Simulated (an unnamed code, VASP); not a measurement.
# AlP: VASP beside the unnamed code

Wanted: the spread between two codes on one cell, functional and k mesh. The cell is taken from a series of runs on this material, whose earlier steps may have relaxed, scaled, displaced or heated it; both programs get it as it stands.

Program: the unnamed code. Level of theory: plane waves, with VASP 6.6.1 beside it; LDA. Results are calculated unless marked as measured.

**1. The starting structure**

It takes space group I-4m2 (No. 119, tetragonal). The conventional cell has a = 3.829 Å, b = 3.829 Å, c = 5.488 Å, α = 90.00°, β = 90.00°, γ = 90.00°. Al has 4 P at 2.36 Å nearest. Nearest to P lie 4 Al at 2.36 Å. Farther neighbours are not listed.

**2. The unnamed code: zone-centre phonons, LDA, pair 1**

The unnamed code runs on its PAW soft_1 files.

Second derivatives magnify differences that forces hide, and they need a tight electronic threshold.

input.yaml

```yaml
crystal:
  lattice:
    - [0.0, 2.7077353396, 2.744118505]
    - [2.7077353396, 0.0, 2.744118505]
    - [2.7077353396, 2.7077353396, 0.0]
  atoms:
    - { symbol: Al, position: [0.0, 0.0, 0.0] }
    - { symbol: P, position: [0.75, 0.75, 0.75] }
kpoints:
  mp_grid: { grid: [12, 12, 12] }
hamiltonian:
  xc: lda
  pseudopotentials: { kind: paw, paw: { folder: soft_1 }, xc_functional: pbe }
scf:
  occupations: { method: fixed }
output:
  eigenvalues: true
phonons:
  method: dfpt
  dielectric: true
  rigid_motions: translations
```

Started as:

```sh
$ dft run input.yaml --threads 4 --pin off --max-ram 10240MiB --backend cpu --events-out ev --progress --plain --runs-dir out
```

Numbers of over 12 decimals in the logs are rounded to 6 here.

What it wrote:

```text
Engine: dft, aarch64-unknown-linux-gnu
Pseudopotentials: kind: paw
Pseudopotential: Al, paw, valence charge 3, recommended cutoff 420 eV (normal), soft_1/Al.paw
Pseudopotential: P, paw, valence charge 5, recommended cutoff 420 eV (normal), soft_1/P.paw
Functional definition: SPW92
  exchange = slater_x
  correlation = pw_c
Crystal: 2 atoms, lattice volume = 40.239 Å³
Basis set: ecut = 420 eV, 773 PW (Γ), exchange–correlation on 54×54×54 points (8 copies of the dense FFT grid, shifted against one another)
Bands: 8, of which v1, the nominal top of the filled ones, is band 4 counted from 1 (3 counted from 0)
Symmetry: 8 space group operations
k-points: 868 of 1728 (irreducible under 1 space group operation, time reversal used)
Non-local potential: Al, projectors of the file, l = 0: 2, l = 1: 2, l = 2: 1
Non-local potential: P, projectors of the file, l = 0: 2, l = 1: 2, l = 2: 1
PAW form: soft (Blöchl's): semilocal exchange-correlation on the pseudo side does not see the compensation charge
PAW frozen core: Al, regenerated for the run's functional, and the local potential with it (the file was generated under x = pbe(κ = 0.804, μ = 0.219515), c = pbe(β = 0.066725))
PAW frozen core: P, regenerated for the run's functional, and the local potential with it (the file was generated under x = pbe(κ = 0.804, μ = 0.219515), c = pbe(β = 0.066725))
PAW one-centre angular grid: Al, 110 points (default); XC on 64 Gauss nodes
PAW one-centre angular grid: P, 110 points (default); XC on 64 Gauss nodes
Initial density: superposition of atomic densities (chi_scale 0.1, normalization cell, long waves kept (reshape's long-wave potential 0.00 eV rms))
Initial wavefunctions: pseudopotential atomic-orbital guess
Functional: x = slater, c = lda
SCF iter   1: F=—  HF=-1240.422613 eV  |F-HF|=—  |Δ(HF+E_count)|=         —  Δρ=4.51e-2  dr2=1.07e0  ethr=3.10e-3  ⟨swp⟩=5.4  Hψ=51510  notcnv=0  defer=1667
preconditioner: auto → none  [insulator: Δε(μ)=2.093 eV  Ē_g=10.226 eV  n_scr=8 (ndim 8)  ℏωp=16.6 eV  f_vac=0.000  ε∞_Penn≈3.6]
SCF iter   2: F=—  HF=-1240.072209 eV  |F-HF|=—  |Δ(HF+E_count)|=   3.50e-1  Δρ=1.79e-2  dr2=9.09e-2  ethr=3.10e-3  ⟨swp⟩=3.4  Hψ=20111  notcnv=0  defer=1647
SCF iter   3: F=—  HF=-1240.043632 eV  |F-HF|=—  |Δ(HF+E_count)|=   2.86e-2  Δρ=5.93e-3  dr2=1.11e-2  ethr=1.14e-3  ⟨swp⟩=2.0  Hψ=8567  notcnv=0  defer=1697
SCF iter   4: F=—  HF=-1240.040195 eV  |F-HF|=—  |Δ(HF+E_count)|=   3.44e-3  Δρ=5.19e-4  dr2=1.10e-4  ethr=1.38e-4  ⟨swp⟩=3.0  Hψ=10758  notcnv=0  defer=1707
SCF iter   5: F=—  HF=-1240.040168 eV  |F-HF|=—  |Δ(HF+E_count)|=   2.70e-5  Δρ=4.46e-5  dr2=9.31e-7  ethr=1.37e-6  ⟨swp⟩=2.5  Hψ=11905  notcnv=0  defer=1716
SCF iter   6: F=—  HF=-1240.040167 eV  |F-HF|=—  |Δ(HF+E_count)|=   3.61e-7  Δρ=1.55e-5  dr2=7.33e-8  ethr=1.16e-8  ⟨swp⟩=2.3  Hψ=10930  notcnv=0  defer=1373
SCF iter   7: F=—  HF=-1240.040167 eV  |F-HF|=—  |Δ(HF+E_count)|=   2.27e-8  Δρ=1.74e-6  dr2=8.83e-10  ethr=9.16e-10  ⟨swp⟩=2.3  Hψ=10229  notcnv=0  defer=1373
SCF iter   8: F=-1240.040167 eV  HF=-1240.040167 eV  |F-HF|=2.27e-12  |Δ(HF+E_count)|=  1.91e-10  Δρ=1.01e-7  dr2=4.73e-12  ethr=1.25e-12  ⟨swp⟩=10.5  Hψ=58341  notcnv=0
SCF 1 converged in 8 iterations: F = -1240.040167 eV  dr2 = 4.73e-12
  greatest PAW one-centre occupation: 0.770 electrons in one spin orbital (limit 2), on the P atom at site 1 (counted from 0), in its partial waves of l = 0
NSCF: frozen V_eff on 3 k-points
DFPT response loops at Γ: preconditioner auto → none (the input reference at scf.mixing.eps_inf says where Resta's filter doesn't serve); β = 0.50; Broyden in place of MSR1
── the response to a field inside a basis, on 12×12×12 k-points: an SCF that follows is theirs, and a resumed run solves both again ──
Bands: 5, of which v1, the nominal top of the filled ones, is band 4 counted from 1 (3 counted from 0)
k-points: 468 of 1728 (irreducible under 2 space group operations, time reversal used)
Initial density: handed on by an earlier stage of this run
Initial wavefunctions: pseudopotential atomic-orbital guess (no wavefunctions were taken with the density)
Eigensolver: Dense (468 Hₖ)
SCF iter   1: F=—  HF=-1240.039845 eV  |F-HF|=—  |Δ(HF+E_count)|=         —  Δρ=4.09e-5  dr2=9.64e-8  ethr=1.00e-1
preconditioner: auto → none  [insulator: Δε(μ)=1.477 eV  Ē_g=7.758 eV  n_scr=8 (ndim 8)  ℏωp=16.6 eV  f_vac=0.000  ε∞_Penn≈5.6]
SCF iter   2: F=-1240.039846 eV  HF=-1240.039845 eV  |F-HF|=3.77e-8  |Δ(HF+E_count)|=   1.11e-7  Δρ=2.07e-5  dr2=2.45e-8  ethr=1.21e-9
SCF 1 converged in 2 iterations: F = -1240.039846 eV  dr2 = 2.45e-8
DFPT response loops at Γ: mixed as the last ones told, above
SCF converged after 8 iterations
Free energy (F): -1240.040167 eV
Harris-Foulkes:  -1240.040167 eV  (|F-HF|=2.27e-12)
Internal energy: -1240.040167 eV  (E = F + TS)
E sigma→0 (E₀):  -1240.040167 eV
Fermi energy:    4.983295 eV
--- Per-component energies (eV) ---
  E_band       = 3.800027
  E_kinetic    = 92.463161
  E_local      = -79.133036  (includes V_loc(G=0)·N_el)
  E_nonlocal   = 44.606195
  E_hartree    = 24.668442
  E_xc         = -109.993543
  E_vxc        = -91.253343  (∫ρ·V_xc dr)
  E_paw        = -974.647484  (= ΣΔE_a)
  E_vpaw       = -12.219847  (= ΣTr[D̂ρ^β])
  E_aug_tail   = -0.000004  (compensation charges beyond the density's cutoff)
  E_ewald      = -238.176967
  E_core_change = 0.173068  (= ΣΔE_core)
  E_smearing   = -0.000000  (= −TS)
  E_closure    = 0.000000  (closes the sum)
  Σ components = -1240.040167   (vs F -1240.040167, Δ=0.00e0)
--- Band table (eV; the first three rows and the last of 868) ---
  k-point 0: bands = ["-6.6093", "4.9184", "4.9833", "4.9833", "8.1588", "9.4477", "9.4477", "9.4634"]
  k-point 1: bands = ["-6.5308", "4.3126", "4.8666", "4.9148", "8.5123", "9.5752", "9.5883", "9.6192"]
  k-point 2: bands = ["-6.3010", "3.0529", "4.6832", "4.7472", "8.4911", "9.8832", "9.8947", "10.5459"]
  k-point 867: bands = ["-4.8888", "-0.6637", "4.1341", "4.2449", "7.6599", "9.6413", "9.7546", "13.0657"]
--- Phonons (Γ-DFPT): 4 representative perturbations + reference, on 868 of 1728 k-points (Σ response iterations 12) ---
  k mesh reduced under 1 symmetry operation, with k and −k counted as one. Each operation leaves every solved perturbation unchanged. A smaller set is not considered because the run solves the response to a homogeneous field
  ASR residual: 3.738e-5 → 0.000e0 eV/Å²; symmetrization residual: 7.358e-7 eV/Å²
  ASR residual per site (eV/Å²): 2.41e-5 3.74e-5
  Γ frequencies (cm⁻¹): 0.00 0.00 0.00 437.63 437.63 439.74
  ε∞ (high-frequency dielectric tensor):
        8.315522     0.000000     0.000000
        0.000000     8.315522     0.000000
        0.000000     0.000000     8.387808
  ε⁰ (static dielectric tensor: ions relaxed, cell fixed):
       10.465211     0.000000     0.000000
        0.000000    10.465211    -0.000000
        0.000000    -0.000000    10.614987
  ε⁰ − ε∞ (ionic part):
        2.149688     0.000000     0.000000
        0.000000     2.149688    -0.000000
        0.000000    -0.000000     2.227180
  softest optical mode at Γ: 437.63 cm⁻¹; the repairs (sum rule, projections) moved no ω² at Γ by more than (0.61 cm⁻¹)²
  Born effective charges Z* (e; rows j = field, columns β = displacement):
    site 0:
         2.20339    0.00000   -0.00000
         0.00000    2.20339    0.00000
         0.00000    0.00000    2.25354
    site 1:
        -2.20339   -0.00000    0.00000
         0.00000   -2.20339   -0.00000
        -0.00000   -0.00000   -2.25354
  Z* charge neutrality: 5.964e-4 e pre-enforcement
  solved inside a basis spanned on kpoints, on 12×12×12 k-points, its susceptibility summed on 16×16×16: ε∞ is read to err by 2.4e-2, Z* by 7.7e-3 e (field_mesh: kpoints solves on kpoints); Z* is corrected for what the basis lacks
  optical modes at Γ without the LO–TO term, one row a degenerate level:
      ω (cm⁻¹)  modes    IR ((D/Å)²/amu)
        437.63      2            15.5348
        439.74      1             8.1251
  optical modes at Γ + LO–TO along q̂ = [1.0000, 0.0000, 0.0000]:
      ω (cm⁻¹)  modes    IR ((D/Å)²/amu)
        437.63      1             7.7674
        439.74      1             8.1251
        490.95      1             7.7674
  optical modes at Γ + LO–TO along q̂ = [0.0000, 1.0000, 0.0000]:
      ω (cm⁻¹)  modes    IR ((D/Å)²/amu)
        437.63      1             7.7674
        439.74      1             8.1251
        490.95      1             7.7674
  optical modes at Γ + LO–TO along q̂ = [0.0000, 0.0000, 1.0000]:
      ω (cm⁻¹)  modes    IR ((D/Å)²/amu)
        437.63      2            15.5348
        494.68      1             8.1251
```

Run time: 43 s. Hardware: 4 threads of Arm Neoverse V2, shared host; peak memory 1.1 GiB.

(Continued in part 2 of 3.)

[Lines on the potential files, build, host, timing and source positions are cut from VASP's logs without a mark.]

[Logs are printed without paths, hosts, clocks, repeated set-up lines and the standing remarks that a program may print on its own settings, such as how far it seeks lower states.]

[Hosts, paths, dates, database ids (printed as entryN), source tags and the programs' standing remarks are cut or masked in the printed files.]

[VASP runs that did not converge can be left out without a line of their own.]
